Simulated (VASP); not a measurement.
# Hg3Pd (Pm-3m) in VASP: a series of runs

Hg3Pd is run at these levels: PBEsol; tasks: single point.

All numbers are computed with VASP 6.6.1; they aren't measurements. Logs are shortened: lines on timing, memory, paths and dates and some standing lists are left out, and cuts for length are marked.

## Step 1: The cell of the first run

It takes space group Pm-3m (No. 221, cubic). The conventional cell has a = 4.422 Å, b = 4.422 Å, c = 4.422 Å, α = 90.00°, β = 90.00°, γ = 90.00°. Within 4.1 Å of Hg (site symmetry 4/mmm) lie 8 Hg at 3.13 Å and 4 Pd at 3.13 Å. Pd (site symmetry m-3m) has 12 Hg at 3.13 Å within 4.1 Å.

## Step 2: Single point, PBEsol

The input, INCAR:

```
ALGO = Normal ; EDIFF = 1E-6
ENCUT = 500 ; GGA = PS
GGA_COMPAT = False ; ISIF = 2
ISMEAR = 1 ; LASPH = True
LCHARG = False ; LREAL = False
LWAVE = False ; NBANDS = 31
NELM = 120 ; PREC = Accurate
SIGMA = 0.1
```

The input, KPOINTS:

```
k-points
0
Gamma
  5 5 5
```

The input, POSCAR:

```
Hg3Pd
1.0
    4.4223901397      0.0000000000      0.0000000000
    0.0000000000      4.4223901397      0.0000000000
    0.0000000000      0.0000000000      4.4223901397
Hg Pd
3 1
Direct
    0.5000000000      0.0000000000      0.5000000000
    0.0000000000      0.5000000000      0.5000000000
    0.5000000000      0.5000000000      0.0000000000
    0.0000000000      0.0000000000      0.0000000000
```

Potentials or basis: VASP PAW PBE potentials, release 64 (Hg, Pd).

Command:

```console
$ cat potpaw_PBE.64/Hg/POTCAR potpaw_PBE.64/Pd/POTCAR > POTCAR
$ mpirun -np 1 vasp_std > vasp.out
```

OUTCAR:

```text
EDIFF = 1E-6
   ENCUT = 500
   GGA = PS
   ISIF = 2
   ISMEAR = 1
   LASPH = True
   LREAL = False
   NELM = 120
   PREC = Accurate

 ion  position               nearest neighbor table
   1  0.500  0.000  0.500-   2 3.13   3 3.13   4 3.13   3 3.13   4 3.13   2 3.13   3 3.13   3 3.13
                             2 3.13   4 3.13   4 3.13   2 3.13
   2  0.000  0.500  0.500-   1 3.13   3 3.13   4 3.13   3 3.13   4 3.13   1 3.13   4 3.13   4 3.13
                             1 3.13   3 3.13   3 3.13   1 3.13
   3  0.500  0.500  0.000-   1 3.13   2 3.13   4 3.13   1 3.13   2 3.13   1 3.13   4 3.13   1 3.13
                             2 3.13   4 3.13   2 3.13   4 3.13
   4  0.000  0.000  0.000-   1 3.13   2 3.13   3 3.13   1 3.13   2 3.13   2 3.13   3 3.13   2 3.13
                             1 3.13   3 3.13   1 3.13   3 3.13

  LATTYP: Found a simple cubic cell.
 ALAT       =     4.4223901397

  Lattice vectors:

 A1 = (   4.4223901397,   0.0000000000,   0.0000000000)
 A2 = (   0.0000000000,   4.4223901397,   0.0000000000)
 A3 = (   0.0000000000,   0.0000000000,   4.4223901397)

Analysis of symmetry for initial positions (statically):
=====================================================================
 Subroutine PRICEL returns:
 Original cell was already a primitive cell.

 Routine SETGRP: Setting up the symmetry group for a
 simple cubic supercell.

 Subroutine GETGRP returns: Found 48 space group operations
 (whereof 48 operations were pure point group operations)
 out of a pool of 48 trial point group operations.

The static configuration has the point symmetry O_h .

Analysis of symmetry for dynamics (positions and initial velocities):
=====================================================================
 Subroutine PRICEL returns:
 Original cell was already a primitive cell.

 Routine SETGRP: Setting up the symmetry group for a
 simple cubic supercell.

 Subroutine GETGRP returns: Found 48 space group operations
 (whereof 48 operations were pure point group operations)
 out of a pool of 48 trial point group operations.

The dynamic configuration has the point symmetry O_h .

 Subroutine INISYM returns: Found 48 space group operations
 (whereof 48 operations are pure point group operations),
 and found     1 'primitive' translations

----------------------------------------------------------------------------------------

                                     Primitive cell

  volume of cell :      86.4910

  direct lattice vectors                    reciprocal lattice vectors
     4.422390140  0.000000000  0.000000000     0.226122067  0.000000000  0.000000000
     0.000000000  4.422390140  0.000000000     0.000000000  0.226122067  0.000000000
     0.000000000  0.000000000  4.422390140     0.000000000  0.000000000  0.226122067

  length of vectors
     4.422390140  4.422390140  4.422390140     0.226122067  0.226122067  0.226122067

  position of ions in fractional coordinates (direct lattice)
     0.500000000  0.000000000  0.500000000
     0.000000000  0.500000000  0.500000000
     0.500000000  0.500000000  0.000000000
     0.000000000  0.000000000  0.000000000

  ion indices of the primitive-cell ions
   primitive index   ion index
                 1           1
                 2           2
                 3           3
                 4           4

----------------------------------------------------------------------------------------

 KPOINTS: k-points

Automatic generation of k-mesh.
 Grid dimensions read from file:
 generate k-points for:    5    5    5

 Generating k-lattice:

  Cartesian coordinates                     Fractional coordinates (reciprocal lattice)
     0.045224413  0.000000000  0.000000000     0.200000000  0.000000000  0.000000000
     0.000000000  0.045224413  0.000000000     0.000000000  0.200000000  0.000000000
     0.000000000  0.000000000  0.045224413     0.000000000  0.000000000  0.200000000

  Length of vectors
     0.045224413  0.045224413  0.045224413

  Shift w.r.t. Gamma in fractional coordinates (k-lattice)
     0.000000000  0.000000000  0.000000000

 Subroutine IBZKPT returns following result:
 ===========================================

 Found     10 irreducible k-points:

 Following reciprocal coordinates:
            Coordinates               Weight
  0.000000  0.000000  0.000000      1.000000
  0.200000  0.000000  0.000000      6.000000
  0.400000  0.000000  0.000000      6.000000
  0.200000  0.200000  0.000000     12.000000
  0.400000  0.200000  0.000000     24.000000
  0.400000  0.400000  0.000000     12.000000
  0.200000  0.200000  0.200000      8.000000
  0.400000  0.200000  0.200000     24.000000
  0.400000  0.400000  0.200000     24.000000
  0.400000  0.400000  0.400000      8.000000
   k-points           NKPTS =     10   k-points in BZ     NKDIM =     10   number of bands    NBANDS=     31
   number of dos      NEDOS =    301   number of ions     NIONS =      4
   total plane-waves  NPLWV =  32768
   dimension x,y,z NGX =    32 NGY =   32 NGZ =   32
   dimension x,y,z NGXF=    64 NGYF=   64 NGZF=   64
   ions per type =               3   1
   NGX,Y,Z   is equivalent  to a cutoff of  12.03, 12.03, 12.03 a.u.
   NGXF,Y,Z  is equivalent  to a cutoff of  24.06, 24.06, 24.06 a.u.
 SYSTEM =  unknown system
   PREC   = accura    normal or accurate (medium, high low for compatibility)
   ISTART =      0    job   : 0-new  1-cont  2-samecut
   ICHARG =      2    charge: 1-file 2-atom 10-const
   ISPIN  =      1    spin polarized calculation?
   LNONCOLLINEAR =      F non collinear calculations
   LSORBIT =      F    spin-orbit coupling
   LASPH  =      T    aspherical Exc in radial PAW
   ENCUT  =  500.0 eV  36.75 Ry    6.06 a.u.   8.06  8.06  8.06*2*pi/ulx,y,z
   NELM   =    120;   NELMIN=  2; NELMDL= -5     # of ELM steps
   EDIFF  = 0.1E-05   stopping-criterion for ELM
   LREAL  =      F    real-space projection
   EDIFFG = 0.1E-04   stopping-criterion for IOM
   NSW    =      0    number of steps for IOM
   IBRION =     -1    ionic relax: 0-MD 1-quasi-New 2-CG
   NFREE  =      0    steps in history (QN), initial steepest desc. (CG)
   ISIF   =      2    stress and relaxation
   ISYM   =      2    0-nonsym 1-usesym 2-fastsym
   POTIM  = 0.5000    time-step for ionic-motion
   TEBEG  =    0.0;   TEEND  =   0.0 temperature during run
   PSTRESS=    0.0 pullay stress
   NELECT =      46.0000    total number of electrons
   NUPDOWN=      -1.0000    fix difference up-down
   EMIN   =  10.00;   EMAX   =-10.00  energy-range for DOS
   EFERMI =   0.00;   METHOD = LEGACY
   ISMEAR =     1;   SIGMA  =   0.10  broadening in eV -4-tet -1-fermi 0-gaus
   EFERMI_NEDOS =   21; number of points for ismear=-14 and -15
   IALGO  =     38    algorithm
   IMIX   =      4    mixing-type and parameters
     AMIX     =   0.40;   BMIX     =  1.00
     AMIX_MAG =   1.60;   BMIX_MAG =  1.00
  volume/ion in A,a.u.               =      21.62       145.92
  Fermi-wavevector in a.u.,A,eV,Ry     =   1.326387  2.506509 23.936778  1.759304
  Thomas-Fermi vector in A             =   2.455778
   LORBIT       =      0    0 simple, 1 ext, 2 COOP (PROOUT), +10 PAW based schemes
   GGA     = PS    functional components
   LHFCALC =     F    Hartree Fock is set to
   AEXX    =    0.0000 exact exchange contribution
   IVDW    =     0    specifies the selected vdW correction
   LEPSILON=     F    determine dielectric tensor
   LRPA    =     F    only Hartree local field effects (RPA)
 non-spin polarized calculation
 Methfessel and Paxton  Order N= 1 SIGMA  =   0.10
  energy-cutoff  :      500.00
  volume of cell :       86.49
 maximum number of plane-waves:      2221
   NGX = 17   NGY = 17   NGZ = 17

 number of electron      45.9999993 magnetization

 Free energy of the ion-electron system (eV)
  ---------------------------------------------------
  ext. energy  EPLUGINS =         0.00000000
  ---------------------------------------------------
  free energy    TOTEN  =        -7.39353978 eV

  energy without entropy =       -7.38745813  energy(sigma->0) =       -7.39151256

 E-fermi :   3.6973     XC(G=0): -11.4411

 val. band max:        3.6924274990   @ k =   0.4000   0.2000   0.2000
 cond. band min:       3.7440866692   @ k =   0.4000   0.4000   0.2000
 fundamental gap:      0.0516591702
 Fermi energy:         3.6973199074

 k-point     1 :       0.0000    0.0000    0.0000
  band No.  band energies     occupation
      1      -5.3765      2.00000
      2      -4.3305      2.00000
      3      -4.2137      2.00000
      4      -4.2137      2.00000
      5      -4.2137      2.00000
      6      -3.9551      2.00000
[... 23 lines left out ...]
     30      11.3119      0.00000
     31      12.0753      0.00000

 k-point     2 :       0.2000    0.0000    0.0000
  band No.  band energies     occupation
      1      -5.0528      2.00000
      2      -4.1630      2.00000
      3      -4.1590      2.00000
      4      -4.0693      2.00000
      5      -4.0693      2.00000
      6      -3.8802      2.00000
[... 23 lines left out ...]
     30      10.6749      0.00000
     31      11.0422      0.00000

 k-point     3 :       0.4000    0.0000    0.0000
  band No.  band energies     occupation
      1      -4.3839      2.00000
      2      -4.0551      2.00000
      3      -3.9034      2.00000
      4      -3.6673      2.00000
      5      -3.6673      2.00000
      6      -3.4408      2.00000
[... 23 lines left out ...]
     30      10.0517      0.00000
     31      13.6650      0.00000

 k-point     4 :       0.2000    0.2000    0.0000
  band No.  band energies     occupation
      1      -4.7751      2.00000
      2      -4.0738      2.00000
      3      -3.9940      2.00000
      4      -3.9755      2.00000
      5      -3.9640      2.00000
      6      -3.7667      2.00000
[... 159 lines left out ...]
     30      11.5961      0.00000
     31      12.9977      0.00000

 k-point     9 :       0.4000    0.4000    0.2000
  band No.  band energies     occupation
      1      -4.1946      2.00000
      2      -3.9380      2.00000
      3      -3.8696      2.00000
      4      -3.7931      2.00000
      5      -3.4927      2.00000
      6      -3.4163      2.00000
[... 23 lines left out ...]
     30      13.3933      0.00000
     31      13.8013      0.00000

 k-point    10 :       0.4000    0.4000    0.4000
  band No.  band energies     occupation
      1      -4.3317      2.00000
      2      -4.1764      2.00000
      3      -4.1764      2.00000
      4      -4.0368      2.00000
      5      -3.4632      2.00000
      6      -3.4632      2.00000
[... 23 lines left out ...]
     30      15.5058      0.00000
     31      16.2785      0.00000

------------------------ aborting loop because EDIFF is reached ----------------------------------------

  FORCE on cell =-STRESS in cart. coord.  units (eV):
  Direction    XX          YY          ZZ          XY          YZ          ZX
  --------------------------------------------------------------------------------------
  -------------------------------------------------------------------------------------
  Total       -4.0189246     -4.0189246     -4.0189246     -0.0000000      0.0000000      0.0000000
  in kB      -74.4473573    -74.4473573    -74.4473573     -0.0000000      0.0000000      0.0000000
  external PRESSURE =     -74.4473573 kB  Pullay stress =       0.0000000 kB

 VOLUME and BASIS-vectors are now :
 -----------------------------------------------------------------------------
  energy-cutoff  :      500.00
  volume of cell :       86.49
      direct lattice vectors                 reciprocal lattice vectors
     4.422390140  0.000000000  0.000000000     0.226122067  0.000000000  0.000000000
     0.000000000  4.422390140  0.000000000     0.000000000  0.226122067  0.000000000
     0.000000000  0.000000000  4.422390140     0.000000000  0.000000000  0.226122067

 POSITION                                       TOTAL-FORCE (eV/Angst)
 -----------------------------------------------------------------------------------
      2.21120      0.00000      2.21120         0.000000      0.000000      0.000000
      0.00000      2.21120      2.21120         0.000000      0.000000      0.000000
      2.21120      2.21120      0.00000         0.000000      0.000000      0.000000
      0.00000      0.00000      0.00000         0.000000      0.000000      0.000000
 -----------------------------------------------------------------------------------
    total drift:                                0.000000     -0.000000     -0.000000

  FREE ENERGIE OF THE ION-ELECTRON SYSTEM (eV)
  ---------------------------------------------------
  free  energy   TOTEN  =        -7.3935397796 eV

  energy  without entropy=       -7.3874581274  energy(sigma->0) =       -7.39151256
```

Wall time 14 s (1 thread of Intel Xeon (Emerald Rapids), shared host); peak memory 0.18 GiB.

What came out:

```yaml
Free_energy: -7.3935 eV
Pressure: -7.4 GPa
Band_gap_on_the_k_mesh: zero (bands 23 and 24 overlap by 1.95 eV)
```

Caveat: the cell stands under tension; the PAW data sets were made with another functional, which shifts forces and pressure a little; spin-orbit coupling is left out, which moves the levels of the heavy elements.

[end of part 1 of 2]

The gap in the log of VASP goes by the Fermi energy; the results here count the filled bands.